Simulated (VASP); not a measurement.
# Be5Au (F-43m) in VASP: relaxation of the atoms with r2SCAN

Aim: the relaxation of the atoms of Be5Au with r2SCAN.

Program: VASP 6.6.1. These are calculated values, not measurements. Logs are shortened: lines on timing, memory, paths and dates and some standing lists are left out, and cuts for length are marked.

**1. The cell of the first run**

It takes space group F-43m (No. 216, cubic). Conventional cell: a = 6.057 Å, b = 6.057 Å, c = 6.057 Å, α = 90.00°, β = 90.00°, γ = 90.00°. Be (site symmetry 3m) has 9 Be at 2.14 to 2.51 Å and 3 Au at 2.51 Å within 2.8 Å. Within 3.3 Å of Be (site symmetry -43m) lie 12 Be at 2.51 Å and 4 Au at 2.62 Å. Within 3.3 Å of Au (site symmetry -43m) lie 16 Be at 2.51 to 2.62 Å.

**2. Relaxation of the atoms, r2SCAN**

Input file POSCAR:

```
Be5Au
1.0
    0.0000000000      3.0283671900      3.0283671900
    3.0283671900      0.0000000000      3.0283671900
    3.0283671900      3.0283671900      0.0000000000
Be Au
5 1
Direct
    0.6247151100      0.6247151100      0.6247151100
    0.1258546800      0.6247151100      0.6247151100
    0.6247151100      0.6247151100      0.1258546800
    0.6247151100      0.1258546800      0.6247151100
    0.2500000000      0.2500000000      0.2500000000
    0.0000000000      0.0000000000      0.0000000000
```

Input file INCAR.step1:

```
ALGO = Normal ; EDIFF = 1E-4
ENCUT = 520 ; GGA = PE
ISMEAR = -1 ; LASPH = T
LCHARG = F ; LREAL = F
LWAVE = T ; NELM = 80
PREC = Accurate ; SIGMA = 0.1
```

Input file INCAR.step2:

```
ALGO = Normal ; EDIFF = 1E-6
EDIFFG = -0.01 ; ENCUT = 520
IBRION = 2 ; ISIF = 2
ISMEAR = -1 ; ISTART = 1
LASPH = T ; LCHARG = F
LMIXTAU = T ; LREAL = F
LWAVE = F ; METAGGA = R2SCAN
NELM = 80 ; NSW = 50
PREC = Accurate ; SIGMA = 0.1
```

Input file KPOINTS:

```
k-points
0
Gamma
  10 10 10
```

Potentials or basis: VASP PAW PBE potentials, release 64 (Be, Au).

Command:

```sh
$ cat potpaw_PBE.64/Be/POTCAR potpaw_PBE.64/Au/POTCAR > POTCAR
$ cp INCAR.step1 INCAR
$ mpirun -np 1 vasp_std > vasp.out
$ cp INCAR.step2 INCAR
$ mpirun -np 1 vasp_std > vasp.out
```

OUTCAR:

```text
EDIFF = 1E-6
   EDIFFG = -0.01
   ENCUT = 520
   IBRION = 2
   ISIF = 2
   ISMEAR = -1
   ISTART = 1
   LASPH = T
   LREAL = F
   METAGGA = R2SCAN
   NELM = 80
   NSW = 50
   PREC = Accurate

 ion  position               nearest neighbor table
   1  0.625  0.625  0.625-   2 2.14   3 2.14   4 2.14   2 2.15   4 2.15   3 2.15   6 2.51   6 2.51
                             6 2.51
   2  0.126  0.625  0.625-   1 2.14   3 2.14   4 2.14   4 2.15   3 2.15   1 2.15   6 2.51   6 2.51
                             6 2.51
   3  0.625  0.625  0.126-   1 2.14   2 2.14   4 2.14   4 2.15   2 2.15   1 2.15   6 2.51   6 2.51
                             6 2.51
   4  0.625  0.126  0.625-   1 2.14   2 2.14   3 2.14   2 2.15   3 2.15   1 2.15   6 2.51   6 2.51
                             6 2.51
   5  0.250  0.250  0.250-   6 2.62   6 2.62   6 2.62   6 2.62
   6  0.000  0.000  0.000-   2 2.51   3 2.51   4 2.51   1 2.51   1 2.51   1 2.51   4 2.51   2 2.51
                             4 2.51   3 2.51   2 2.51   3 2.51   5 2.62   5 2.62   5 2.62   5 2.62

  LATTYP: Found a face centered cubic cell.
 ALAT       =     6.0567343800

  Lattice vectors:

 A1 = (   0.0000000000,   3.0283671900,   3.0283671900)
 A2 = (   3.0283671900,   0.0000000000,   3.0283671900)
 A3 = (   3.0283671900,   3.0283671900,   0.0000000000)

Analysis of symmetry for initial positions (statically):
=====================================================================
 Subroutine PRICEL returns:
 Original cell was already a primitive cell.

 Routine SETGRP: Setting up the symmetry group for a
 face centered cubic supercell.

 Subroutine GETGRP returns: Found 24 space group operations
 (whereof 24 operations were pure point group operations)
 out of a pool of 48 trial point group operations.

The static configuration has the point symmetry T_d .

Analysis of symmetry for dynamics (positions and initial velocities):
=====================================================================
 Subroutine PRICEL returns:
 Original cell was already a primitive cell.

 Routine SETGRP: Setting up the symmetry group for a
 face centered cubic supercell.

 Subroutine GETGRP returns: Found 24 space group operations
 (whereof 24 operations were pure point group operations)
 out of a pool of 48 trial point group operations.

The dynamic configuration has the point symmetry T_d .

 Subroutine INISYM returns: Found 24 space group operations
 (whereof 24 operations are pure point group operations),
 and found     1 'primitive' translations

----------------------------------------------------------------------------------------
[... 177 lines left out ...]
      0.00000      0.00000      0.00000         0.000000      0.000000      0.000000
 -----------------------------------------------------------------------------------
    total drift:                                0.000001      0.000001      0.000001

  FREE ENERGIE OF THE ION-ELECTRON SYSTEM (eV)
  ---------------------------------------------------
  free  energy   TOTEN  =       -72.8537505732 eV

  energy  without entropy=      -72.8229708311  energy(sigma->0) =      -72.83836070

--------------------------------------- Ionic step        2  -------------------------------------------

 number of electron      21.0000002 magnetization

 Free energy of the ion-electron system (eV)
  ---------------------------------------------------
  ext. energy  EPLUGINS =         0.00000000
  ---------------------------------------------------
  free energy    TOTEN  =       -72.85376043 eV

  energy without entropy =      -72.82297540  energy(sigma->0) =      -72.83836792

 E-fermi :   8.8963     XC(G=0): -12.2022

 val. band max:        8.8069079344   @ k =  -0.3000   0.4000   0.1000
 cond. band min:       8.9218500541   @ k =   0.3000   0.1000   0.0000
 fundamental gap:      0.1149421197
 Fermi energy:         8.8963306143

 k-point     1 :       0.0000    0.0000    0.0000
  band No.  band energies     occupation
      1      -3.8817      2.00000
      2       0.9143      2.00000
      3       0.9143      2.00000
      4       0.9143      2.00000
      5       1.4393      2.00000
      6       1.4393      2.00000
      7       4.2385      2.00000
      8       7.3565      2.00000
      9       7.3565      2.00000
     10       7.3565      2.00000
     11      10.5387      0.00000
     12      10.7849      0.00000
     13      10.7849      0.00000
     14      10.7849      0.00000
[... 377 lines left out ...]
      1      -2.0252      2.00000
      2       0.2671      2.00000
      3       0.5619      2.00000
      4       1.5504      2.00000
      5       1.7406      2.00000
      6       1.8921      2.00000
      7       3.0065      2.00000
      8       4.2903      2.00000
      9       4.4488      2.00000
     10       5.2310      2.00000
     11       7.5990      2.00000
     12      12.6735      0.00000
     13      13.2610      0.00000
     14      14.3723      0.00000

 [... further k-points ...]

------------------------ aborting loop because EDIFF is reached ----------------------------------------

  FORCE on cell =-STRESS in cart. coord.  units (eV):
  Direction    XX          YY          ZZ          XY          YZ          ZX
  --------------------------------------------------------------------------------------
  -------------------------------------------------------------------------------------
  Total        1.0965693      1.0965693      1.0965693     -0.0000000      0.0000000     -0.0000000
  in kB       31.6294073     31.6294073     31.6294073     -0.0000000      0.0000000     -0.0000000
  external PRESSURE =      31.6294073 kB  Pullay stress =       0.0000000 kB

 VOLUME and BASIS-vectors are now :
 -----------------------------------------------------------------------------
  energy-cutoff  :      520.00
  volume of cell :       55.55
      direct lattice vectors                 reciprocal lattice vectors
     0.000000000  3.028367190  3.028367190    -0.165105474  0.165105474  0.165105474
     3.028367190  0.000000000  3.028367190     0.165105474 -0.165105474  0.165105474
     3.028367190  3.028367190  0.000000000     0.165105474  0.165105474 -0.165105474

 POSITION                                       TOTAL-FORCE (eV/Angst)
 -----------------------------------------------------------------------------------
      3.78343      3.78343      3.78343         0.001083      0.001083      0.001083
      3.78343      2.27331      2.27331         0.001083     -0.001083     -0.001083
      2.27331      2.27331      3.78343        -0.001083     -0.001083      0.001083
      2.27331      3.78343      2.27331        -0.001083      0.001083     -0.001083
      1.51418      1.51418      1.51418        -0.000000      0.000000      0.000000
      0.00000      0.00000      0.00000        -0.000000      0.000000      0.000000
 -----------------------------------------------------------------------------------
    total drift:                                0.000001      0.000001      0.000001

  FREE ENERGIE OF THE ION-ELECTRON SYSTEM (eV)
  ---------------------------------------------------
  free  energy   TOTEN  =       -72.8537604270 eV

  energy  without entropy=      -72.8229754046  energy(sigma->0) =      -72.83836792

 reached required accuracy - stopping structural energy minimisation
```

Wall time 3.3 min (1 thread of Intel Xeon 8259CL, shared host); peak memory 0.22 GiB.

What came out:

| Item | Value |
| --- | --- |
| Free energy | -72.8538 eV |
| Energy gained by relaxing | 0.0 meV/atom |
| Ionic steps | 2 |
| Pressure after relaxing | 3.2 GPa |
| Band gap on the k mesh | zero (an odd number of electrons rules out a gap without spin polarisation) |

Final structure:
```
CELL_PARAMETERS angstrom
0.00000 3.02837 3.02837
3.02837 0.00000 3.02837
3.02837 3.02837 0.00000
ATOMIC_POSITIONS crystal
Be 0.62466 0.62466 0.62466
Be 0.12601 0.62466 0.62466
Be 0.62466 0.62466 0.12601
Be 0.62466 0.12601 0.62466
Be 0.25000 0.25000 0.25000
Au 0.00000 0.00000 0.00000
```

Levels at points of the mesh, in eV from the Fermi level:
| k point | band 6 | band 7 | band 8 | band 9 | band 10 | band 11 | band 12 | band 13 | band 14 |
| --- | --- | --- | --- | --- | --- | --- | --- | --- | --- |
| (0.00, 0.00, 0.00) | -7.46 | -4.66 | -1.54 | -1.54 | -1.54 | 1.64 | 1.89 | 1.89 | 1.89 |
| (0.50, 0.00, 0.00) | -6.96 | -6.88 | -4.09 | -2.89 | -2.89 | 0.86 | 0.86 | 1.91 | 4.53 |
| (0.50, 0.50, 0.00) | -6.79 | -6.79 | -5.30 | -5.30 | -3.77 | -1.71 | 4.63 | 5.53 | 5.53 |

Caveat: the PAW data sets were made with another functional, which shifts forces and pressure a little; spin-orbit coupling is left out, which moves the levels of the heavy elements.

The gap in the log of VASP goes by the Fermi energy; the results here count the filled bands.